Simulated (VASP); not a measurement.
# Dy3InN (Pm-3m) in VASP: single point with r2SCAN+U

Aim: the single point of Dy3InN with r2SCAN+U.

Program: VASP 6.6.1. These are calculated values, not measurements. Logs are shortened: lines on timing, memory, paths and dates and some standing lists are left out, and cuts for length are marked.

## Step 1: The cell of the first run

It takes space group Pm-3m (No. 221, cubic). Conventional cell: a = 4.786 Å, b = 4.786 Å, c = 4.786 Å, α = 90.00°, β = 90.00°, γ = 90.00°. Within 4.4 Å of In (site symmetry m-3m) lie 12 Dy at 3.38 Å and 8 N at 4.14 Å. Within 3.2 Å of N (site symmetry m-3m) lie 6 Dy at 2.39 Å. Dy (site symmetry 4/mmm) has 2 N at 2.39 Å within 3.2 Å.

## Step 2: Single point, r2SCAN+U, collinear spin, ferromagnetic start

POSCAR reads:

```
Dy3InN
1.0
    4.7859000000      0.0000000000      0.0000000000
    0.0000000000      4.7859000000      0.0000000000
    0.0000000000      0.0000000000      4.7859000000
In N Dy
1 1 3
Direct
    0.0000000000      0.0000000000      0.0000000000
    0.5000000000      0.5000000000      0.5000000000
    0.5000000000      0.5000000000      0.0000000000
    0.0000000000      0.5000000000      0.5000000000
    0.5000000000      0.0000000000      0.5000000000
```

INCAR.step1 reads:

```
SYSTEM = Dy3InN
ALGO = Normal ; EDIFF = 1E-5
ENCUT = 800 ; GGA = PE
GGA_COMPAT = .FALSE. ; ISMEAR = 0
ISPIN = 2 ; LASPH = .TRUE.
LCHARG = .FALSE. ; LDAU = .TRUE.
LDAUJ = 0 0 0 ; LDAUL = -1 -1 3
LDAUTYPE = 2 ; LDAUU = 0 0 2.1
LMAXMIX = 6 ; LREAL = .FALSE.
LWAVE = .TRUE. ; MAGMOM = 0 0 0.5 0.5 0.5
NBANDS = 51 ; NELM = 200
PREC = Accurate ; SIGMA = 0.05
```

INCAR.step2 reads:

```
SYSTEM = Dy3InN
ALGO = Normal ; EDIFF = 1E-6
ENCUT = 800 ; GGA_COMPAT = .FALSE.
ISIF = 2 ; ISMEAR = 0
ISPIN = 2 ; ISTART = 1
LASPH = .TRUE. ; LCHARG = .TRUE.
LDAU = .TRUE. ; LDAUJ = 0 0 0
LDAUL = -1 -1 3 ; LDAUPRINT = 1
LDAUTYPE = 2 ; LDAUU = 0 0 2.1
LELF = .TRUE. ; LMAXMIX = 6
LMIXTAU = .TRUE. ; LORBIT = 11
LREAL = .FALSE. ; LVHAR = .TRUE.
LWAVE = .FALSE. ; MAGMOM = 0 0 0.5 0.5 0.5
METAGGA = R2SCAN ; NBANDS = 51
NELM = 200 ; PREC = Accurate
SIGMA = 0.05
```

KPOINTS reads:

```
k-points
0
G
  5 5 5
  0 0 0
```

Potentials or basis: VASP PAW PBE potentials, release 64 (In_d, N, Dy).

Launch:

```console
> cat potpaw_PBE.64/In_d/POTCAR potpaw_PBE.64/N/POTCAR potpaw_PBE.64/Dy/POTCAR > POTCAR
> cp INCAR.step1 INCAR
> mpirun -np 1 vasp_std > vasp.out
> cp INCAR.step2 INCAR
> mpirun -np 1 vasp_std > vasp.out
```

OUTCAR:

```text
SYSTEM = Dy3InN
   EDIFF = 1E-6
   ENCUT = 800
   ISIF = 2
   ISMEAR = 0
   ISPIN = 2
   ISTART = 1
   LASPH = .TRUE.
   LORBIT = 11
   LREAL = .FALSE.
   METAGGA = R2SCAN
   NELM = 200
   PREC = Accurate

 ion  position               nearest neighbor table
   1  0.000  0.000  0.000-   3 3.38   4 3.38   5 3.38   4 3.38   5 3.38   3 3.38   4 3.38   4 3.38
                             3 3.38   5 3.38   5 3.38   3 3.38
   2  0.500  0.500  0.500-   3 2.39   4 2.39   5 2.39   3 2.39   5 2.39   4 2.39
   3  0.500  0.500  0.000-   2 2.39   2 2.39   4 3.38   5 3.38   1 3.38   4 3.38   5 3.38   1 3.38
                             5 3.38   5 3.38   1 3.38   4 3.38   4 3.38   1 3.38
   4  0.000  0.500  0.500-   2 2.39   2 2.39   3 3.38   5 3.38   1 3.38   3 3.38   1 3.38   5 3.38
                             1 3.38   1 3.38   3 3.38   5 3.38   3 3.38   5 3.38
   5  0.500  0.000  0.500-   2 2.39   2 2.39   3 3.38   4 3.38   1 3.38   3 3.38   1 3.38   3 3.38
                             4 3.38   3 3.38   1 3.38   4 3.38   1 3.38   4 3.38

  LATTYP: Found a simple cubic cell.
 ALAT       =     4.7859000000

  Lattice vectors:

 A1 = (   4.7859000000,   0.0000000000,   0.0000000000)
 A2 = (   0.0000000000,   4.7859000000,   0.0000000000)
 A3 = (   0.0000000000,   0.0000000000,   4.7859000000)

Analysis of symmetry for initial positions (statically):
=====================================================================
 Subroutine PRICEL returns:
 Original cell was already a primitive cell.

 Routine SETGRP: Setting up the symmetry group for a
 simple cubic supercell.

 Subroutine GETGRP returns: Found 48 space group operations
 (whereof 48 operations were pure point group operations)
 out of a pool of 48 trial point group operations.

The static configuration has the point symmetry O_h .

Analysis of symmetry for dynamics (positions and initial velocities):
=====================================================================
 Subroutine PRICEL returns:
 Original cell was already a primitive cell.

 Routine SETGRP: Setting up the symmetry group for a
 simple cubic supercell.

 Subroutine GETGRP returns: Found 48 space group operations
 (whereof 48 operations were pure point group operations)
 out of a pool of 48 trial point group operations.

The dynamic configuration has the point symmetry O_h .

Analysis of structural, dynamic, and magnetic symmetry:
=====================================================================
 Subroutine PRICEL returns:
 Original cell was already a primitive cell.

 Routine SETGRP: Setting up the symmetry group for a
 simple cubic supercell.

 Subroutine GETGRP returns: Found 48 space group operations
 (whereof 48 operations were pure point group operations)
 out of a pool of 48 trial point group operations.

The overall configuration has the point symmetry O_h .

 Subroutine INISYM returns: Found 48 space group operations
 (whereof 48 operations are pure point group operations),
 and found     1 'primitive' translations

----------------------------------------------------------------------------------------

                                     Primitive cell
[... 117 lines left out ...]
 spin polarized calculation
 Gauss-broadening in eV      SIGMA  =   0.05
  energy-cutoff  :      800.00
  volume of cell :      109.62
 maximum number of plane-waves:      5682
 NGX is ok and might be reduce to    48
   NGX = 23   NGY = 23   NGZ = 23

atom =   3  type =  3  l = 3

 onsite density matrix

spin component  1
[... 103 lines left out ...]
  o =  0.0055  v =  0.0000  0.0000  0.0000  0.0000  0.0000  0.0000  0.0000 -0.0000  0.0000 -0.0000 -0.0003 -0.9999  0.0004 -0.0163      0.0000  0.0000  0.0000  0.0000  0.0000  0.0000  0.0000  0.0000  0.0000  0.0000  0.0000  0.0000  0.0000  0.0000
  o =  0.0055  v =  0.0000  0.0000  0.0000  0.0000  0.0000  0.0000  0.0000  0.0000  0.0000  0.0000  0.5994 -0.0005 -0.8004 -0.0000      0.0000  0.0000  0.0000  0.0000  0.0000  0.0000  0.0000  0.0000  0.0000  0.0000  0.0000  0.0000  0.0000  0.0000
  o =  0.0089  v =  0.0000  0.0000  0.0000  0.0000  0.0000  0.0000  0.0000  0.0000 -0.0000  0.0000  0.0008 -0.0163  0.0006  0.9999      0.0000  0.0000  0.0000  0.0000  0.0000  0.0000  0.0000  0.0000  0.0000  0.0000  0.0000  0.0000  0.0000  0.0000
  o =  0.0089  v =  0.0000  0.0000  0.0000  0.0000  0.0000  0.0000  0.0000  0.0000  0.0000  0.0000  0.8004  0.0000  0.5994 -0.0010      0.0000  0.0000  0.0000  0.0000  0.0000  0.0000  0.0000  0.0000  0.0000  0.0000  0.0000  0.0000  0.0000  0.0000
  o =  0.1279  v =  0.0000  0.0000  0.0000  0.0000  0.0000  0.0000  0.0000  0.7906 -0.0000  0.6124 -0.0000 -0.0000 -0.0000 -0.0000      0.0000  0.0000  0.0000  0.0000  0.0000  0.0000  0.0000  0.0000  0.0000  0.0000  0.0000  0.0000  0.0000  0.0000
  o =  0.9802  v =  0.0000  0.0000  0.0000  0.0000  0.0000  0.0000  0.0000  0.0000  1.0000 -0.0000 -0.0000  0.0000  0.0000 -0.0000      0.0000  0.0000  0.0000  0.0000  0.0000  0.0000  0.0000  0.0000  0.0000  0.0000  0.0000  0.0000  0.0000  0.0000
  o =  0.9842  v =  0.0000  0.0000  0.0000  0.0000  0.0000  0.0000  0.0000 -0.6124  0.0000  0.7906  0.0000  0.0000  0.0000 -0.0000      0.0000  0.0000  0.0000  0.0000  0.0000  0.0000  0.0000  0.0000  0.0000  0.0000  0.0000  0.0000  0.0000  0.0000
  o =  0.9931  v = -0.6124  0.0000  0.7906  0.0000 -0.0000  0.0000  0.0000  0.0000  0.0000  0.0000  0.0000  0.0000  0.0000  0.0000      0.0000  0.0000  0.0000  0.0000  0.0000  0.0000  0.0000  0.0000  0.0000  0.0000  0.0000  0.0000  0.0000  0.0000
  o =  0.9937  v =  0.0000  1.0000  0.0000  0.0000  0.0000 -0.0000  0.0000  0.0000  0.0000  0.0000  0.0000  0.0000  0.0000  0.0000      0.0000  0.0000  0.0000  0.0000  0.0000  0.0000  0.0000  0.0000  0.0000  0.0000  0.0000  0.0000  0.0000  0.0000
  o =  0.9957  v =  0.0000 -0.0000  0.0000  0.6376 -0.0015 -0.7704  0.0000  0.0000  0.0000  0.0000  0.0000  0.0000  0.0000  0.0000      0.0000  0.0000  0.0000  0.0000  0.0000  0.0000  0.0000  0.0000  0.0000  0.0000  0.0000  0.0000  0.0000  0.0000
  o =  0.9957  v =  0.0000 -0.0000  0.0000  0.0010  0.9995 -0.0012 -0.0323  0.0000  0.0000  0.0000  0.0000  0.0000  0.0000  0.0000      0.0000  0.0000  0.0000  0.0000  0.0000  0.0000  0.0000  0.0000  0.0000  0.0000  0.0000  0.0000  0.0000  0.0000
  o =  0.9983  v =  0.0000 -0.0000  0.0000 -0.7704 -0.0002 -0.6375 -0.0046  0.0000  0.0000  0.0000  0.0000  0.0000  0.0000  0.0000      0.0000  0.0000  0.0000  0.0000  0.0000  0.0000  0.0000  0.0000  0.0000  0.0000  0.0000  0.0000  0.0000  0.0000
  o =  0.9983  v =  0.0000  0.0000  0.0000  0.0036 -0.0323  0.0030 -0.9995  0.0000  0.0000  0.0000  0.0000  0.0000  0.0000  0.0000      0.0000  0.0000  0.0000  0.0000  0.0000  0.0000  0.0000  0.0000  0.0000  0.0000  0.0000  0.0000  0.0000  0.0000
  o =  0.9996  v = -0.7906  0.0000 -0.6124 -0.0000  0.0000 -0.0000 -0.0000  0.0000  0.0000  0.0000  0.0000  0.0000  0.0000  0.0000      0.0000  0.0000  0.0000  0.0000  0.0000  0.0000  0.0000  0.0000  0.0000  0.0000  0.0000  0.0000  0.0000  0.0000

 number of electron      78.0000009 magnetization      15.0198473

 Free energy of the ion-electron system (eV)
  ---------------------------------------------------
  ext. energy  EPLUGINS =         0.00000000
  ---------------------------------------------------
  free energy    TOTEN  =      -147.82040312 eV

  energy without entropy =     -147.80723401  energy(sigma->0) =     -147.81381857

 E-fermi :   5.0714     XC(G=0): -11.7960

 val. band max:        5.0677443426   @ k =   0.4000   0.4000   0.0000
 cond. band min:       5.0905552871   @ k =   0.0000   0.0000   0.0000
 fundamental gap:      0.0228109445
 Fermi energy:         5.0714292000

 spin component 1

 k-point     1 :       0.0000    0.0000    0.0000
  band No.  band energies     occupation
      1     -44.7564      1.00000
      2     -44.6532      1.00000
      3     -44.6532      1.00000
      4     -20.1104      1.00000
      5     -20.1104      1.00000
      6     -20.1104      1.00000
[... 529 lines left out ...]
     50       6.5701      0.00000
     51       6.5701      0.00000
 Fermi energy:         5.0714292000

 spin component 2

 k-point     1 :       0.0000    0.0000    0.0000
  band No.  band energies     occupation
      1     -42.0805      1.00000
      2     -41.9534      1.00000
      3     -41.9517      1.00000
      4     -18.3670      1.00000
      5     -18.3669      1.00000
      6     -18.3669      1.00000
[... 529 lines left out ...]
     50       7.3063      0.00000
     51       7.3066      0.00000

------------------------ aborting loop because EDIFF is reached ----------------------------------------

  FORCE on cell =-STRESS in cart. coord.  units (eV):
  Direction    XX          YY          ZZ          XY          YZ          ZX
  --------------------------------------------------------------------------------------
  -------------------------------------------------------------------------------------
  Total        1.0229720      1.0229720      1.0229720     -0.0000000     -0.0000000      0.0000000
  in kB       14.9514554     14.9514554     14.9514554     -0.0000000     -0.0000000      0.0000000
  external PRESSURE =      14.9514554 kB  Pullay stress =       0.0000000 kB

 VOLUME and BASIS-vectors are now :
 -----------------------------------------------------------------------------
  energy-cutoff  :      800.00
  volume of cell :      109.62
      direct lattice vectors                 reciprocal lattice vectors
     4.785900000  0.000000000  0.000000000     0.208947115  0.000000000  0.000000000
     0.000000000  4.785900000  0.000000000     0.000000000  0.208947115  0.000000000
     0.000000000  0.000000000  4.785900000     0.000000000  0.000000000  0.208947115

 POSITION                                       TOTAL-FORCE (eV/Angst)
 -----------------------------------------------------------------------------------
      0.00000      0.00000      0.00000         0.000000      0.000000      0.000000
      2.39295      2.39295      2.39295         0.000000      0.000000      0.000000
      2.39295      2.39295      0.00000         0.000000      0.000000      0.000000
      0.00000      2.39295      2.39295         0.000000      0.000000      0.000000
      2.39295      0.00000      2.39295         0.000000      0.000000      0.000000
 -----------------------------------------------------------------------------------
    total drift:                                0.000000      0.000000     -0.000000

  FREE ENERGIE OF THE ION-ELECTRON SYSTEM (eV)
  ---------------------------------------------------
  free  energy   TOTEN  =      -147.8204031234 eV

  energy  without entropy=     -147.8072340139  energy(sigma->0) =     -147.81381857

 total charge

# of ion       s       p       d       f       tot
--------------------------------------------------
    1        0.854   0.940   9.796   0.000  11.591
    2        1.255   2.445   0.000   0.000   3.701
    3        2.112   5.854   0.627   9.087  17.679
    4        2.112   5.854   0.627   9.087  17.679
    5        2.112   5.854   0.627   9.087  17.679
--------------------------------------------------
tot          8.444  20.947  11.676  27.262  68.330

 magnetization (x)

# of ion       s       p       d       f       tot
--------------------------------------------------
    1       -0.020  -0.068   0.007   0.000  -0.081
    2       -0.007  -0.049   0.000   0.000  -0.056
    3        0.009  -0.084   0.089   4.851   4.865
    4        0.009  -0.084   0.089   4.851   4.865
    5        0.009  -0.084   0.089   4.851   4.865
--------------------------------------------------
tot         -0.001  -0.368   0.275  14.552  14.458
```

It took 63 min on 1 thread of Intel Xeon 8259CL, shared host; peak memory 0.59 GiB.

Results:

```
Free energy                                           : -147.8204 eV
Pressure                                              : 1.5 GPa
Net moment                                            : 15.02 μB per cell
Site moments                                          : In -0.08; N -0.06; Dy +4.87 μB
Valence electrons inside the program's atomic spheres : In 11.59; N 3.70; Dy 17.68
```

Eigenvalues of the final occupation matrices:
```
    site  spin  trace                         eigenvalues
site 3 f     1   6.97  0.99 0.99 1.00 1.00 1.00 1.00 1.00
site 3 f     2   2.12  0.01 0.01 0.01 0.01 0.13 0.98 0.98
site 4 f     1   6.97  0.99 0.99 1.00 1.00 1.00 1.00 1.00
site 4 f     2   2.12  0.01 0.01 0.01 0.01 0.13 0.98 0.98
site 5 f     1   6.97  0.99 0.99 1.00 1.00 1.00 1.00 1.00
site 5 f     2   2.12  0.01 0.01 0.01 0.01 0.13 0.98 0.98
```

Caveat: the magnetic or orbital state may not be the lowest; the PAW data sets were made with another functional, which shifts forces and pressure a little; spin-orbit coupling is left out, which moves the levels of the heavy elements. The state reached can hang on the start; a lower one may exist.
